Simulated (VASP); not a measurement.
## Lattice of ZrV2 across functionals and dispersion corrections

Aim: relax ZrV2 at several levels and hold each cell against experiment. The levels: PBEsol, LDA, PBE, r2SCAN and PBEsol + D3(BJ). The start is a cell from a database of measured crystal structures.

Calculated with VASP 6.6.1; PBEsol, spin-polarised from a ferromagnetic start; plane waves and PAW (Zr_sv, V_sv), in the first sound run; inputs show where later runs differ.

This is a report of a sequence of runs, with most program output left out.

**1. The starting structure**

Before any relaxation, the start is as follows. It takes space group Fd-3m (No. 227, cubic). The conventional cell has a = 7.450 Å, b = 7.450 Å, c = 7.450 Å, α = 90.00°, β = 90.00°, γ = 90.00°. Nearest to Zr lie 12 V at 3.09 Å and 4 Zr at 3.23 Å. V has 6 V at 2.63 Å and 6 Zr at 3.09 Å nearest. Farther neighbours are not listed.

Coordinates:

```xyz
6
Lattice="0.0000 3.7250 3.7250 3.7250 0.0000 3.7250 3.7250 3.7250 0.0000" Properties=species:S:1:pos:R:3 pbc="T T T"
Zr    0.0000    0.0000    0.0000
Zr    1.8625    1.8625    1.8625
V     4.6562    4.6562    4.6562
V     4.6562    2.7938    2.7938
V     2.7938    2.7938    4.6562
V     2.7938    4.6562    2.7938
```

**2. Relaxation with PBEsol**

The start need not lie at this functional's minimum. ISIF = 3 frees volume, shape and positions, and EDIFFG sets the threshold on forces and stress at which the search stops. PBEsol restores the gradient expansion of exchange and is tuned for the cells of solids.

Contents of INCAR:

```
SYSTEM = ZrV2
PREC = Accurate
ENCUT = 520
EDIFF = 1E-06
NELM = 100
ISMEAR = -1
SIGMA = 0.05
LREAL = .FALSE.
ALGO = Normal
GGA = PS
NBANDS = 55
ISPIN = 2
MAGMOM = 0 0 2 2 2 2
LASPH = .TRUE.
LMAXMIX = 4
LORBIT = 11
LWAVE = .FALSE.
LCHARG = .FALSE.
KPAR = 2
IBRION = 2
NSW = 60
ISIF = 3
EDIFFG = -0.01
```

Contents of POSCAR:

```
ZrV2
1.0
    0.0000000000      3.7250000000      3.7250000000
    3.7250000000      0.0000000000      3.7250000000
    3.7250000000      3.7250000000      0.0000000000
Zr V
2 4
Direct
    0.0000000000      0.0000000000      0.0000000000
    0.2500000000      0.2500000000      0.2500000000
    0.6250000000      0.6250000000      0.6250000000
    0.1250000000      0.6250000000      0.6250000000
    0.6250000000      0.6250000000      0.1250000000
    0.6250000000      0.1250000000      0.6250000000
```

Contents of KPOINTS:

```
Automatic mesh
0
Gamma
6 6 6
0 0 0
```

PAW data sets: Zr_sv and V_sv (PBE family, release 64).

Command:

```
$ mpirun -np 2 vasp_std
```

Wall time 4.6 min (2 MPI ranks of Intel Xeon Platinum 8488C (Sapphire Rapids), shared host); peak memory 0.72 GiB; 8.7 min of CPU time.

The moments of the start collapse, so the state is non-magnetic; other starts or orders were not tried. The k-mesh is coarse for a metal. The PAW data sets were made with PBE, which is usual practice but a small mismatch for other functionals. The run keeps the 48 symmetry operations of its start, so it cannot find a distortion of lower symmetry.

The steps of the relaxation:

```
step  energy less that of the first step (eV)  largest force (eV/Å)  pressure (GPa)  volume (Å³)
   1                                   0.0000                0.0000           -9.96       103.37
   2                                   0.0622                0.0000           14.34        88.16
   3                                  -0.2533                0.0000           -0.18        95.82
   4                                  -0.2534                0.0000            0.04        95.67
```

```
conventional cell, symmetrised  before  after  change
                         a (Å)   7.450  7.260  -2.5 %
                         b (Å)   7.450  7.260  -2.5 %
                         c (Å)   7.450  7.260  -2.5 %
              volume (Å³/atom)   17.23  15.94  -7.5 %
```

Final coordinates:

```cif
data_structure
_symmetry_space_group_name_H-M 'P 1'
_symmetry_Int_Tables_number 1
_cell_length_a 5.1337
_cell_length_b 5.1337
_cell_length_c 5.1337
_cell_angle_alpha 60.000
_cell_angle_beta 60.000
_cell_angle_gamma 60.000
_cell_volume 95.67
loop_
_atom_site_label
_atom_site_type_symbol
_atom_site_fract_x
_atom_site_fract_y
_atom_site_fract_z
_atom_site_occupancy
Zr1 Zr 0.00000 0.00000 0.00000 1
Zr2 Zr 0.25000 0.25000 0.25000 1
V3 V 0.62500 0.62500 0.62500 1
V4 V 0.12500 0.62500 0.62500 1
V5 V 0.62500 0.62500 0.12500 1
V6 V 0.62500 0.12500 0.62500 1
```

This step gave:

| Property | Result |
| --- | --- |
| electrons | 76 |
| bands | 55 |
| irreducible k-points | 16 |
| symmetry operations | 48 |
| free energy (TOTEN) | -56.4718 eV |
| energy at zero smearing | -56.4206 eV |
| Fermi energy | 9.498 eV |
| pressure | 0.03938 GPa |
| metallic | yes |
| SCF cycles over all ionic steps | 53 |

The spin moment in the PAW sphere vanishes on all atoms.

It ends with forces that vanish by symmetry and a pressure of 0.04 GPa. The volume lies -7.5 % from that of the database's start, which holds the thermal and zero-point expansion of its experiment. The conventional cell has a = 7.260 Å. The moments are lost on the way, which shrinks a magnet's cell; a magnetic solution may have been missed.

**3. Relaxation with LDA**

This step: LDA, spin-polarised from a ferromagnetic start; plane waves and PAW (Zr_sv, V_sv) (VASP 6.6.1).

LDA, the lowest rung, knows the local density alone.

INCAR: that of step 2 with these lines changed.

```diff
@@ -9,3 +9,3 @@
 ALGO = Normal
-GGA = PS
+GGA = CA
 NBANDS = 55
```

POSCAR is that of step 2.

KPOINTS is that of step 2.

Command:

```
$ mpirun -np 2 vasp_std
```

Run time: 4 min. Hardware: 2 MPI ranks; peak memory 0.6 GiB.

The PAW data sets were made with PBE, though LDA sets exist; this is a small mismatch. After so large a change of volume the plane waves of the start cell no longer fit, so the final stress carries a basis-set error.

The steps of the relaxation:

```
step  energy less that of the first step (eV)  largest force (eV/Å)  pressure (GPa)  volume (Å³)
   1                                   0.0000                0.0000          -14.02       103.37
   2                                   0.2029                0.0000           24.01        82.41
   3                                  -0.5031                0.0000           -0.43        93.06
   4                                  -0.5034                0.0000           -0.05        92.84
```

```
conventional cell, symmetrised  before  after   change
                         a (Å)   7.450  7.188   -3.5 %
                         b (Å)   7.450  7.188   -3.5 %
                         c (Å)   7.450  7.188   -3.5 %
              volume (Å³/atom)   17.23  15.47  -10.2 %
```

Final coordinates:

```cif
data_structure
_symmetry_space_group_name_H-M 'P 1'
_symmetry_Int_Tables_number 1
_cell_length_a 5.0826
_cell_length_b 5.0826
_cell_length_c 5.0826
_cell_angle_alpha 60.000
_cell_angle_beta 60.000
_cell_angle_gamma 60.000
_cell_volume 92.84
loop_
_atom_site_label
_atom_site_type_symbol
_atom_site_fract_x
_atom_site_fract_y
_atom_site_fract_z
_atom_site_occupancy
Zr1 Zr 0.00000 0.00000 0.00000 1
Zr2 Zr 0.25000 0.25000 0.25000 1
V3 V 0.62500 0.62500 0.62500 1
V4 V 0.12500 0.62500 0.62500 1
V5 V 0.62500 0.62500 0.12500 1
V6 V 0.62500 0.12500 0.62500 1
```

This step gave:

```
free energy (TOTEN)     : -58.3654 eV
energy at zero smearing : -58.3181 eV
Fermi energy            : 9.724 eV
pressure                : -0.05224 GPa
```

It ends at 15.47 Å³/atom, -10.2 % from the start, with -0.05 GPa left. The conventional cell has a = 7.188 Å. The moments are lost on the way, which shrinks a magnet's cell; a magnetic solution may have been missed.

**4. Relaxation with PBE**

This step: PBE, spin-polarised from a ferromagnetic start; plane waves and PAW (Zr_sv, V_sv) (VASP 6.6.1).

PBE, the usual starting point, adds the gradient of the density.

INCAR: that of step 3 with these lines changed.

```diff
@@ -9,3 +9,3 @@
 ALGO = Normal
-GGA = CA
+GGA = PE
 NBANDS = 55
```

POSCAR is that of step 3.

KPOINTS is that of step 3.

Command:

```
$ mpirun -np 2 vasp_std
```

The job ended after 3.5 min (2 MPI ranks; peak memory 0.71 GiB; 7 min of CPU time).

Relaxation path:

```
step  energy less that of the first step (eV)  largest force (eV/Å)  pressure (GPa)  volume (Å³)
   1                                   0.0000                0.0000           -4.78       103.37
   2                                   0.0060                0.0000            5.67        95.87
   3                                  -0.0581                0.0000           -0.03        99.63
```

```
conventional cell, symmetrised  before  after  change
                         a (Å)   7.450  7.359  -1.2 %
                         b (Å)   7.450  7.359  -1.2 %
                         c (Å)   7.450  7.359  -1.2 %
              volume (Å³/atom)   17.23  16.60  -3.6 %
```

Final coordinates:

```xyz
6
Lattice="0.0000 3.6794 3.6794 3.6794 0.0000 3.6794 3.6794 3.6794 0.0000" Properties=species:S:1:pos:R:3 pbc="T T T"
Zr    0.0000    0.0000    0.0000
Zr    1.8397    1.8397    1.8397
V     4.5993    4.5993    4.5993
V     4.5993    2.7596    2.7596
V     2.7596    2.7596    4.5993
V     2.7596    4.5993    2.7596
```

It ends at 16.60 Å³/atom, -3.6 % from the start, with -0.03 GPa left. The conventional cell has a = 7.359 Å. Against its usual tendency, PBE gives a cell smaller than the listed one. The moments are lost on the way, which shrinks a magnet's cell; a magnetic solution may have been missed.

**5. Relaxation with r2SCAN**

This step: r2SCAN, spin-polarised from a ferromagnetic start; plane waves and PAW (Zr_sv, V_sv) (VASP 6.6.1).

r2SCAN adds the kinetic-energy density, costs more than a GGA and is run with LASPH.

INCAR: that of step 4 with these lines changed.

```diff
@@ -9,3 +9,4 @@
 ALGO = Normal
-GGA = PE
+METAGGA = R2SCAN
+LASPH = .TRUE.
 NBANDS = 55
@@ -13,3 +14,2 @@
 MAGMOM = 0 0 2 2 2 2
-LASPH = .TRUE.
 LMAXMIX = 4
```

POSCAR is that of step 4.

KPOINTS is that of step 4.

Command:

```
$ mpirun -np 2 vasp_std
```

The job ended after 10 min (2 MPI ranks; peak memory 0.75 GiB).

The magnetic state follows from one typed start and may not be the lowest. SCAN-type functionals tend to overstate the moments of itinerant magnets.

Step by step:

```
step  energy less that of the first step (eV)  largest force (eV/Å)  pressure (GPa)  volume (Å³)
   1                                   0.0000                0.0000           -0.58       103.37
   2                                  -0.0005                0.0000            0.40       102.45
   3                                  -0.0010                0.0000            0.00       102.83
```

```
conventional cell, symmetrised  before  after  change
                         a (Å)   7.450  7.437  -0.2 %
                         b (Å)   7.450  7.437  -0.2 %
                         c (Å)   7.450  7.437  -0.2 %
              volume (Å³/atom)   17.23  17.14  -0.5 %
```

Final coordinates:

```cif
data_structure
_symmetry_space_group_name_H-M 'P 1'
_symmetry_Int_Tables_number 1
_cell_length_a 5.2586
_cell_length_b 5.2586
_cell_length_c 5.2586
_cell_angle_alpha 60.000
_cell_angle_beta 60.000
_cell_angle_gamma 60.000
_cell_volume 102.83
loop_
_atom_site_label
_atom_site_type_symbol
_atom_site_fract_x
_atom_site_fract_y
_atom_site_fract_z
_atom_site_occupancy
Zr1 Zr 0.00000 0.00000 0.00000 1
Zr2 Zr 0.25000 0.25000 0.25000 1
V3 V 0.62500 0.62500 0.62500 1
V4 V 0.12500 0.62500 0.62500 1
V5 V 0.62500 0.62500 0.12500 1
V6 V 0.62500 0.12500 0.62500 1
```

Spin moment in the PAW sphere by atom:

```
atom  spin moment in the PAW sphere (μB)
 Zr1                              -0.189
 Zr2                              -0.189
  V3                               0.899
  V4                               0.899
  V5                               0.899
  V6                               0.899
```

It ends at 17.14 Å³/atom, -0.5 % from the start, with 0.00 GPa left. The conventional cell has a = 7.437 Å. The largest moment is 0.90 μB.

**6. Relaxation with PBEsol + D3(BJ)**

This step: PBEsol with D3(BJ), spin-polarised from a ferromagnetic start; plane waves and PAW (Zr_sv, V_sv) (VASP 6.6.1).

A dispersion term adds the long-range attraction that semilocal functionals lack. D3 with Becke-Johnson damping keeps a finite attraction at short range.

INCAR: that of step 5 with these lines changed.

```diff
@@ -9,4 +9,4 @@
 ALGO = Normal
-METAGGA = R2SCAN
-LASPH = .TRUE.
+GGA = PS
+IVDW = 12
 NBANDS = 55
@@ -14,2 +14,3 @@
 MAGMOM = 0 0 2 2 2 2
+LASPH = .TRUE.
 LMAXMIX = 4
```

POSCAR is that of step 5.

KPOINTS is that of step 5.

Command:

```
$ mpirun -np 2 vasp_std
```

The job ended after 4.7 min (2 MPI ranks; peak memory 0.73 GiB).

Dispersion corrections of this kind ignore metallic screening and tend to overbind metals.

The spin moment in the PAW sphere vanishes on all atoms.

It ends at 15.27 Å³/atom, -11.4 % from the start, with -0.06 GPa left. The conventional cell has a = 7.156 Å. The moments are lost on the way, which shrinks a magnet's cell; a magnetic solution may have been missed. Against plain PBEsol, the dispersion term moves a by -1.4 %.

**7. The cells as a table**

This step: relaxed cells at several levels; plane waves and PAW (VASP 6.6.1).

No new run; the numbers come from the runs before.

Lengths are those of the conventional cell; cost is the wall time of each run, as given at its step, times its ranks, without the set-up around it. Results by level, by row:

```
          level  volume (Å³/atom)  change from the start (%)  a (Å)  largest site moment (μB)  cost (core minutes)
         PBEsol             15.94                       -7.5   7.26                         0                 9.13
            LDA             15.47                      -10.2  7.188                         0                    8
            PBE              16.6                       -3.6  7.359                         0                 7.07
         r2SCAN             17.14                       -0.5  7.437                     0.899                 20.9
PBEsol + D3(BJ)             15.27                      -11.4  7.156                         0                 9.37
```

**8. Summary of results**

| Quantity | Value |
| --- | --- |
| volume, PBEsol | 15.94 Å³/atom |
| volume, LDA | 15.47 Å³/atom |
| volume, PBE | 16.60 Å³/atom |
| volume, r2SCAN | 17.14 Å³/atom |
| volume, PBEsol + D3(BJ) | 15.27 Å³/atom |

For ZrV2 the levels give volumes between 15.27 Å³/atom (PBEsol + D3(BJ)) and 17.14 Å³/atom (r2SCAN), a spread of 12.3 %, while the cost of the finished runs spans a factor of 3.0. Against the volume of the start, a cell from experiment, r2SCAN comes nearest (-0.5 %) and PBEsol + D3(BJ) lies farthest (-11.4 %); thermal expansion is in that cell alone. Within 2 % of it: r2SCAN. The costs hold the number of ionic steps as well as the price of the functional. SCAN-type functionals tend to overstate the moments of itinerant magnets. PBEsol, LDA, PBE and PBEsol + D3(BJ) ended without moments and the others with them, so the comparison mixes magnetic states. Adding D3(BJ) to PBEsol changes the volume by -4.3 % (a by -1.4 %). Pairwise corrections of the D and TS kind ignore the screening in a metal, so they may overbind here. Within 0.02 Å all end in space group Fd-3m; the runs can't lower the symmetry of the start. The k-sampling is coarse for a metal, so the Fermi level, moments, pressures and the shape of the cell carry errors. Only the typed magnetic starts were tried, so the magnetic ground state may differ and with it the other results. The largest site moment differs between levels, from 0.00 μB (PBEsol) to 0.90 μB (r2SCAN); larger moments and larger volumes go together in magnets, so the two can't be judged apart. Each is a single relaxation on the plane waves of the start cell, so larger changes of volume carry a basis-set error that was not tested here. Zero-point and thermal expansion are not included.

[Lines on the potential files, build, host, timing and source positions are cut from VASP's logs without a mark.]

[Logs are printed without paths, hosts, clocks, repeated set-up lines and the standing remarks that a program may print on its own settings, such as how far it seeks lower states.]

[Hosts, paths, dates, database ids (printed as entryN), source tags and the programs' standing remarks are cut or masked in the printed files.]

[A measured line is paired with the nearest computed mode of its activity, which favours agreement.]

[In band tables of VASP the shares of atoms and orbitals are scaled to a sum of 1 inside the atoms' spheres.]
